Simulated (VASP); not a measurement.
# GaN (P6_3mc) in VASP: single point with PBE+U

Aim: the single point of GaN with PBE+U.

Everything below comes from runs of VASP 6.6.1. Logs are shortened: lines on timing, memory, paths and dates and some standing lists are left out, and cuts for length are marked.

**The experiment to reproduce.**

From “Studying electronic properties in GaN without electrical contacts using γ-γ vs e−-γ Perturbed Angular Correlations”, 2019, pmc:6823545, for a bulk crystal of GaN: band gap 3.503 ± 0.005 eV (direct).

The results are compared with them further down.

## Step 1: The cell of the first run

The structure is hexagonal, space group P6_3mc (No. 186). The conventional cell has a = 3.190 Å, b = 3.190 Å, c = 5.189 Å, α = 90.00°, β = 90.00°, γ = 120.00°. Within 2.6 Å of Ga (site symmetry 3m) lie 4 N at 1.95 Å. N (site symmetry 3m) has 4 Ga at 1.95 Å within 2.6 Å.

## Step 2: Single point, PBE+U

Contents of INCAR:

```
SYSTEM = GaN
  ALGO = Normal
  EDIFF = 1E-7
  ENCUT = 520
  GGA = PE
  ISIF = 2
  ISMEAR = 0
  LASPH = .True.
  LCHARG = .True.
  LDAU = .True.
  LDAUJ = 0 0
  LDAUL = 2 -1
  LDAUPRINT = 1
  LDAUTYPE = 2
  LDAUU = 2 0
  LELF = .True.
  LREAL = .False.
  LUSENCCL = .False.
  LVHAR = .True.
  LWAVE = .False.
  NBANDS = 26
  NELM = 150
  PREC = Accurate
  SIGMA = 0.01
```

Contents of KPOINTS:

```
k-points
0
Gamma
  9 9 4
  0 0 0
```

Contents of POSCAR:

```
GaN
1.0
    3.1900000000      0.0000000000      0.0000000000
   -1.5950000000      2.7626210381      0.0000000000
    0.0000000000      0.0000000000      5.1890000000
Ga N
2 2
Direct
    0.6666666667      0.3333333333      0.0000000000
    0.3333333333      0.6666666667      0.5000000000
    0.6666666667      0.3333333333      0.3750000000
    0.3333333333      0.6666666667      0.8750000000
```

Potentials or basis: VASP PAW PBE potentials, release 64 (Ga_d, N).

On the command line:

```bash
$ cat potpaw_PBE.64/Ga_d/POTCAR potpaw_PBE.64/N/POTCAR > POTCAR
$ mpirun -np 1 vasp_std > vasp.out
```

OUTCAR:

```text
SYSTEM = GaN
   EDIFF = 1E-7
   ENCUT = 520
   GGA = PE
   ISIF = 2
   ISMEAR = 0
   LASPH = .True.
   LREAL = .False.
   NELM = 150
   PREC = Accurate

 ion  position               nearest neighbor table
   1  0.667  0.333  0.000-   3 1.95   4 1.95   4 1.95   4 1.95
   2  0.333  0.667  0.500-   4 1.95   3 1.95   3 1.95   3 1.95
   3  0.667  0.333  0.375-   1 1.95   2 1.95   2 1.95   2 1.95
   4  0.333  0.667  0.875-   2 1.95   1 1.95   1 1.95   1 1.95

  LATTYP: Found a hexagonal cell.
 ALAT       =     3.1900000000
 C/A-ratio  =     1.6266457680

  Lattice vectors:

 A1 = (   3.1900000000,   0.0000000000,   0.0000000000)
 A2 = (  -1.5950000000,   2.7626210381,   0.0000000000)
 A3 = (   0.0000000000,   0.0000000000,   5.1890000000)

Analysis of symmetry for initial positions (statically):
=====================================================================
 Subroutine PRICEL returns:
 Original cell was already a primitive cell.

 Routine SETGRP: Setting up the symmetry group for a
 hexagonal supercell.

 Subroutine GETGRP returns: Found 12 space group operations
 (whereof  6 operations were pure point group operations)
 out of a pool of 24 trial point group operations.

The static configuration has the point symmetry C_3v.
 The point group associated with its full space group is C_6v.

Analysis of symmetry for dynamics (positions and initial velocities):
=====================================================================
 Subroutine PRICEL returns:
 Original cell was already a primitive cell.

 Routine SETGRP: Setting up the symmetry group for a
 hexagonal supercell.

 Subroutine GETGRP returns: Found 12 space group operations
 (whereof  6 operations were pure point group operations)
 out of a pool of 24 trial point group operations.

The dynamic configuration has the point symmetry C_3v.
 The point group associated with its full space group is C_6v.

 Subroutine INISYM returns: Found 12 space group operations
[... 176 lines left out ...]

atom =   2  type =  1  l = 2

 onsite density matrix

spin component  1

  1.0248  0.0000 -0.0000  0.0122 -0.0000
  0.0000  1.0157  0.0000  0.0000  0.0122
 -0.0000  0.0000  1.0345 -0.0000  0.0000
  0.0122  0.0000 -0.0000  1.0157  0.0000
 -0.0000  0.0122  0.0000  0.0000  1.0248

spin component  2

  1.0248  0.0000 -0.0000  0.0122 -0.0000
  0.0000  1.0157  0.0000  0.0000  0.0122
 -0.0000  0.0000  1.0345 -0.0000  0.0000
  0.0122  0.0000 -0.0000  1.0157  0.0000
 -0.0000  0.0122  0.0000  0.0000  1.0248

 occupancies and eigenvectors

  o =  1.0072  v = -0.5704 -0.0000 -0.0000  0.8214 -0.0000  0.0000  0.0000  0.0000  0.0000  0.0000      0.0000  0.0000  0.0000 -0.0000  0.0000 -0.0000 -0.0000 -0.0000 -0.0000 -0.0000
  o =  1.0072  v = -0.0000 -0.0000 -0.0000 -0.0000 -0.0000 -0.5704 -0.0000 -0.0000  0.8214 -0.0000      0.0000  0.0000  0.0000  0.0000  0.0000  0.0000  0.0000  0.0000  0.0000  0.0000
  o =  1.0072  v =  0.0000  0.8214  0.0000 -0.0000 -0.5704  0.0000  0.0000  0.0000  0.0000  0.0000      0.0000 -0.0000  0.0000  0.0000  0.0000  0.0000  0.0000  0.0000  0.0000  0.0000
  o =  1.0072  v =  0.0000  0.0000  0.0000  0.0000  0.0000  0.0000  0.8214  0.0000 -0.0000 -0.5704      0.0000  0.0000  0.0000  0.0000  0.0000  0.0000 -0.0000  0.0000  0.0000  0.0000
  o =  1.0333  v =  0.0000  0.0000  0.0000  0.0000  0.0000 -0.8214  0.0000  0.0000 -0.5704  0.0000      0.0000  0.0000  0.0000  0.0000  0.0000  0.0000  0.0000  0.0000  0.0000  0.0000
  o =  1.0333  v = -0.8214  0.0000  0.0000 -0.5704  0.0000 -0.0000 -0.0000 -0.0000 -0.0000 -0.0000      0.0000  0.0000  0.0000  0.0000  0.0000  0.0000  0.0000  0.0000  0.0000  0.0000
  o =  1.0333  v = -0.0000 -0.0000 -0.0000 -0.0000 -0.0000 -0.0000 -0.5704  0.0000 -0.0000 -0.8214      0.0000  0.0000  0.0000  0.0000  0.0000  0.0000  0.0000 -0.0000  0.0000  0.0000
  o =  1.0333  v = -0.0000 -0.5704  0.0000 -0.0000 -0.8214 -0.0000 -0.0000 -0.0000 -0.0000 -0.0000      0.0000  0.0000 -0.0000  0.0000  0.0000  0.0000  0.0000  0.0000  0.0000  0.0000
  o =  1.0345  v =  0.0000 -0.0000 -1.0000 -0.0000 -0.0000  0.0000  0.0000  0.0000  0.0000  0.0000      0.0000  0.0000  0.0000  0.0000  0.0000  0.0000  0.0000  0.0000  0.0000  0.0000
  o =  1.0345  v =  0.0000  0.0000  0.0000  0.0000  0.0000  0.0000 -0.0000 -1.0000 -0.0000 -0.0000      0.0000  0.0000  0.0000  0.0000  0.0000  0.0000  0.0000  0.0000  0.0000  0.0000

 number of electron      35.9999982 magnetization

 Free energy of the ion-electron system (eV)
  ---------------------------------------------------
  ext. energy  EPLUGINS =         0.00000000
  ---------------------------------------------------
  free energy    TOTEN  =       -24.74448241 eV

  energy without entropy =      -24.74448241  energy(sigma->0) =      -24.74448241

 E-fermi :   5.2474     XC(G=0): -11.6603

 val. band max:        5.1683428382   @ k =   0.0000   0.0000   0.0000
 cond. band min:       7.2160559854   @ k =   0.0000   0.0000   0.0000
 fundamental gap:      2.0477131472
 Fermi energy:         5.2473832925

 k-point     1 :       0.0000    0.0000    0.0000
  band No.  band energies     occupation
      1     -10.6617      2.00000
      2     -10.2443      2.00000
      3      -9.1221      2.00000
      4      -9.0994      2.00000
      5      -9.0994      2.00000
      6      -9.0356      2.00000
[... 685 lines left out ...]
     25      18.2964      0.00000
     26      18.7785      0.00000

 [... further k-points ...]
[... 5 lines left out ...]
  --------------------------------------------------------------------------------------
  -------------------------------------------------------------------------------------
  Total       -0.0931868     -0.0931868      0.2836949      0.0000000      0.0000000      0.0000000
  in kB       -3.2648971     -3.2648971      9.9395452      0.0000000      0.0000000      0.0000000
  external PRESSURE =       1.1365837 kB  Pullay stress =       0.0000000 kB

 VOLUME and BASIS-vectors are now :
 -----------------------------------------------------------------------------
  energy-cutoff  :      520.00
  volume of cell :       45.73
      direct lattice vectors                 reciprocal lattice vectors
     3.190000000  0.000000000  0.000000000     0.313479624  0.180987545 -0.000000000
    -1.595000000  2.762621038  0.000000000     0.000000000  0.361975090  0.000000000
     0.000000000  0.000000000  5.189000000     0.000000000 -0.000000000  0.192715359

 POSITION                                       TOTAL-FORCE (eV/Angst)
 -----------------------------------------------------------------------------------
      1.59500      0.92087      0.00000         0.000000      0.000000     -0.120159
     -0.00000      1.84175      2.59450        -0.000000      0.000000     -0.120159
      1.59500      0.92087      1.94588         0.000000     -0.000000      0.120159
     -0.00000      1.84175      4.54038        -0.000000      0.000000      0.120159
 -----------------------------------------------------------------------------------
    total drift:                               -0.000001     -0.000001     -0.000582

  FREE ENERGIE OF THE ION-ELECTRON SYSTEM (eV)
  ---------------------------------------------------
  free  energy   TOTEN  =       -24.7444824077 eV

  energy  without entropy=      -24.7444824077  energy(sigma->0) =      -24.74448241
```

OSZICAR:

```text
N       E                     dE             d eps       ncg     rms          rms(c)
DAV:   1     0.284499051087E+03    0.28450E+03   -0.17841E+04  2010   0.262E+03
[... 13 lines left out ...]
DAV:  15    -0.247445975055E+02   -0.38982E-04   -0.25181E-05  3078   0.453E-02    0.190E-01
DAV:  16    -0.247445434952E+02    0.54010E-04   -0.28749E-05  2790   0.571E-02    0.143E-01
DAV:  17    -0.247444928641E+02    0.50631E-04   -0.79359E-05  2968   0.851E-02    0.635E-02
DAV:  18    -0.247444833589E+02    0.95051E-05   -0.33970E-05  2840   0.455E-02    0.153E-02
DAV:  19    -0.247444826346E+02    0.72436E-06   -0.23868E-06  2472   0.111E-02    0.640E-03
DAV:  20    -0.247444823736E+02    0.26101E-06   -0.63017E-07  2536   0.610E-03    0.410E-04
DAV:  21    -0.247444824077E+02   -0.34091E-07   -0.70075E-08  1140   0.210E-03
   1 F= -.24744482E+02 E0= -.24744482E+02  d E =-.256857E-31
```

It took 1.7 min on 1 × NVIDIA H100 80GB with 1 thread of AMD EPYC 7R13 (Zen 3), shared host; peak memory 1.3 GiB.

What came out:

```yaml
Free_energy: -24.7445 eV
Pressure: 0.1 GPa
Largest_force: 0.120 eV/Å
Band_gap_on_the_k_mesh: 2.05 eV
```

Forces on the atoms (eV/Å):
```
Ga   0.000  0.000 -0.120
Ga   0.000  0.000 -0.120
N    0.000  0.000  0.120
N    0.000  0.000  0.120
```

Stress tensor (GPa, compression positive):
```
-0.33  0.00  0.00
 0.00 -0.33  0.00
 0.00  0.00  0.99
```

Levels at points of the mesh, in eV from the valence-band top:
```csv
k point,band 14,band 15,band 16,band 17,band 18,band 19,band 20,band 21,band 22,band 23
"(0.00, 0.00, 0.00)",-0.98,-0.98,-0.06,0.00,0.00,2.05,4.37,9.27,9.99,9.99
"(0.00, 0.00, 0.50)",-3.80,-0.50,-0.50,-0.50,-0.50,4.38,4.38,8.58,8.58,10.48
```

Eigenvalues of the final occupation matrices:
```tsv
site	spin	trace	eigenvalues
site 1 d	1	5.12	1.01 1.01 1.03 1.03 1.03
site 1 d	2	5.12	1.01 1.01 1.03 1.03 1.03
site 2 d	1	5.12	1.01 1.01 1.03 1.03 1.03
site 2 d	2	5.12	1.01 1.01 1.03 1.03 1.03
```

## Step 3: Against experiment

Step 2. Against the measured gap of GaN, 3.503 eV (direct; quoted in “Studying electronic properties in GaN without electrical contacts using γ-γ vs e−-γ Perturbed Angular Correlations”, 2019, pmc:6823545), the calculated 2.05 eV is off by -1.46 eV. Spin-orbit coupling on Ga is left out. The value is that of PBE+U, without temperature or zero-point motion.
